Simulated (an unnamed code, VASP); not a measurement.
# Two plane-wave programs on GeCN2

```
Ge C N
1.0
     1.79379    1.31251    4.98021
    -1.79379    1.31251    4.98021
     0.00000   -1.79443    4.80545
Ge C N
1 1 2
Direct
  0.00000 0.00000 0.00000
  0.50000 0.50000 0.50000
  0.41610 0.41610 0.41610
  0.58390 0.58390 0.58390
```

Change from the starting cell: strain +0.1125 x Voigt [0, 0, 0, 1, 0, 0], atoms carried along.

Alike in both runs: task single point; functional PBE; dispersion D3(BJ); k mesh 9 × 9 × 9; occupations gaussian, width 0.05 eV; no spin polarisation.

|  | VASP | unnamed code |
| --- | --- | --- |
| version | VASP 6.6.1 | unnamed code |
| potentials or method | VASP PAW PBE potentials, release 64 (Ge_d, C, N) | scalar-relativistic, plane waves, PAW |
| plane-wave cutoff (eV) | 520 | 420 |
| valence electrons in the cell | 28 | 28 |

|  | VASP | unnamed code | unnamed code less VASP |
| --- | --- | --- | --- |
| gap on the k mesh at the Fermi level (eV) | 0.94 | 0.94 | +0.001 |
| least direct gap on the mesh (eV) | 1.89 | 1.89 | -0.001 |
| pressure (GPa) | 3.3 | 3.1 | -0.14 |
| largest component of the traceless stress (GPa) | 3.88 | 3.89 | +0.008 |
| rms of the force components (eV/Å) | 0.272 | 0.304 | +0.0320 |

Atom by atom the forces differ by 0.036 eV/Å (rms over components). The functional is the same, so the differences come from potentials, cutoffs and numerics. The unnamed code warned: «dispersion_switch_in_reach».

Caveats: the standard files for N, O and F lose accuracy on very short bonds; an odd mesh through Γ misses points on the zone boundary, where band edges often lie.
